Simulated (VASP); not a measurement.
## InTeF: pressure against volume, fitted and tested on a withheld row

System: InTeF, 2 Te, 2 In and 2 F in the cell, space group P4/nmm. It takes the structure of a Materials Project entry for YSF (space group 129 there), with some of its atoms replaced by other elements, volume scaled by an estimate. From the study “InTeF: structure and properties in VASP”.

Method: r2SCAN; plane waves and PAW (Te, In_d, F); invented cell (VASP 6.6.1). Settings shared by all rows: PAW datasets (Te, In_d, F), PAW release PBE 64, 7×7×3 k-mesh, ENCUT 520 eV, ISMEAR 0, SIGMA 0.05 eV. Spin-orbit coupling is left out, and with elements this heavy it would split and shift bands near the Fermi level. The k-sampling is coarse for a metal, so the Fermi level, pressures and the shape of the cell carry errors. Modes at Γ alone can't show that the crystal is stable at other wave vectors. All values are for a static lattice at zero temperature.

Each row is one run; the cell is scaled evenly and the fractional positions agree within 0.0002.

The table, with one value held back:

| volume (Å³/atom) | pressure (GPa) |
| --- | --- |
| 20.343 | ? |
| 20.776 | 3.176 |
| 21.209 | 1.482 |
| 21.641 | -0.027 |
| 22.074 | -1.364 |
| 22.507 | -2.539 |
| 22.94 | -3.598 |

Fit the rows given and predict the pressure at volume = 20.343 Å³/atom.

**Law.** The bulk modulus is B = −dP/d ln V, and it changes with volume, so the pressure is fitted as a parabola in u = ln(V/21.641). In symbols, P = c0 + c1 u + c2 u², with pressure in GPa.

**Fit.** Least squares on 6 rows gives c0 = -0.020623, c1 = -71.2558 and c2 = 171.81.

| volume (Å³/atom) | u | computed | fit | computed − fit |
| --- | --- | --- | --- | --- |
| 20.776 | -0.040791 | 3.176 | 3.1719 | 0.0041 |
| 21.209 | -0.020164 | 1.482 | 1.4860 | -0.0040 |
| 21.641 | 0 | -0.027 | -0.0206 | -0.0064 |
| 22.074 | 0.019811 | -1.364 | -1.3648 | 0.0008 |
| 22.507 | 0.039237 | -2.539 | -2.5520 | 0.0130 |
| 22.94 | 0.058292 | -3.598 | -3.5905 | -0.0075 |

At V = 21.641, where u = 0, the slope gives B = −dP/d ln V = 71.3 GPa. The fit crosses zero pressure at u = -2.9e-4, V = 21.63 Å³/atom.

Shape and fractional positions are held, so this modulus can lie above that of a cell free to relax.

**Prediction.** At volume = 20.343 Å³/atom, u = -0.061853, so the law predicts 5.0441 GPa. The computed value is 5.083 GPa, 0.0389 above the prediction (0.8 % of it). The row lies beyond the fitted rows, so this is an extrapolation. The miss is 5.5 times the rms residual of the fit, 0.0071.

Measured cost of this study's runs, whether or not they are used above (VASP, SCF, r2SCAN, InTeF, 6 atoms, k-mesh 7×7×3, cutoff 520 eV): 7 runs, 66 to 82 s each, on 2 MPI ranks of Intel Xeon 6975P-C (Granite Rapids), shared host.

[Hosts, paths, dates, database ids (printed as entryN), source tags and the programs' standing remarks are cut or masked in the printed files.]

[A measured line is paired with the nearest computed mode of its activity, which favours agreement.]

[In band tables of VASP the shares of atoms and orbitals are scaled to a sum of 1 inside the atoms' spheres.]
